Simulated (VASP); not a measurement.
## As2CN: pressure against volume, fitted and tested on a withheld row

System: As2CN, 2 As, 1 N and 1 C in the cell, space group Cm. It takes the structure of a Materials Project entry for GeAs3 (space group 160 there), with some of its atoms replaced by other elements, volume scaled by an estimate. From the study “As2CN with TPSS + D4: from relaxation to properties”.

Method: TPSS with D4; plane waves and PAW (As, N, C); invented cell; TPSS with D4; plane waves and PAW (As, N, C); invented cell (VASP 6.6.1). Settings shared by all rows: PAW datasets (As, N, C), PAW release PBE 64, 7×7×3 k-mesh, ENCUT 520 eV, ISMEAR -1, SIGMA 0.05 eV. Spin-orbit coupling is left out; it would split some degenerate bands. The k-sampling is coarse for a metal, so the Fermi level, pressures and the shape of the cell carry errors. With an odd electron count and no spin the cell is a metal by construction. All values are for a static lattice at zero temperature.

Each row is one run; the cell is scaled evenly and the fractional positions agree within 0.0002.

Computed values, one withheld:

| volume (Å³/atom) | pressure (GPa) |
| --- | --- |
| 12.29 | ? |
| 12.552 | 6.32 |
| 12.813 | 3.01 |
| 13.074 | 0.05 |
| 13.336 | -2.61 |
| 13.597 | -4.99 |
| 13.859 | -7.12 |

**Question.** Fit the rows given and predict the pressure at volume = 12.29 Å³/atom.

**Law.** The bulk modulus is B = −dP/d ln V, and it changes with volume, so the pressure is fitted as a parabola in u = ln(V/13.074). In symbols, P = c0 + c1 u + c2 u², with pressure in GPa.

**Fit.** Least squares on 6 rows gives c0 = 0.055404, c1 = -140.951 and c2 = 308.987.

| volume (Å³/atom) | u | computed | fit | computed − fit |
| --- | --- | --- | --- | --- |
| 12.552 | -0.040746 | 6.32 | 6.312 | 0.008 |
| 12.813 | -0.020165 | 3.01 | 3.023 | -0.013 |
| 13.074 | 0 | 0.05 | 0.055 | -0.005 |
| 13.336 | 0.019842 | -2.61 | -2.620 | 0.010 |
| 13.597 | 0.039224 | -4.99 | -4.998 | 0.008 |
| 13.859 | 0.058309 | -7.12 | -7.113 | -0.007 |

At V = 13.074, where u = 0, the slope gives B = −dP/d ln V = 141 GPa. The fit crosses zero pressure at u = 3.9e-4, V = 13.08 Å³/atom.

Shape and fractional positions are held, so this modulus can lie above that of a cell free to relax.

**Prediction.** At volume = 12.29 Å³/atom, u = -0.06184, so the law predicts 9.953 GPa. The computed value is 10.02 GPa, 0.067 above the prediction (0.7 % of it). The row lies beyond the fitted rows, so this is an extrapolation. The miss is 7.4 times the rms residual of the fit, 0.009.

Wall times in the study that this comes from, which may hold more runs than are used here (VASP, SCF, TPSS+D4, As2CN, 4 atoms, k-mesh 7×7×3, cutoff 520 eV): 7 runs, 33 to 42 s each, on 2 MPI ranks of Intel Xeon 6975P-C (Granite Rapids), shared host.

[Hosts, paths, dates, database ids (printed as entryN), source tags and the programs' standing remarks are cut or masked in the printed files.]

[A measured line is paired with the nearest computed mode of its activity, which favours agreement.]

[In band tables of VASP the shares of atoms and orbitals are scaled to a sum of 1 inside the atoms' spheres.]
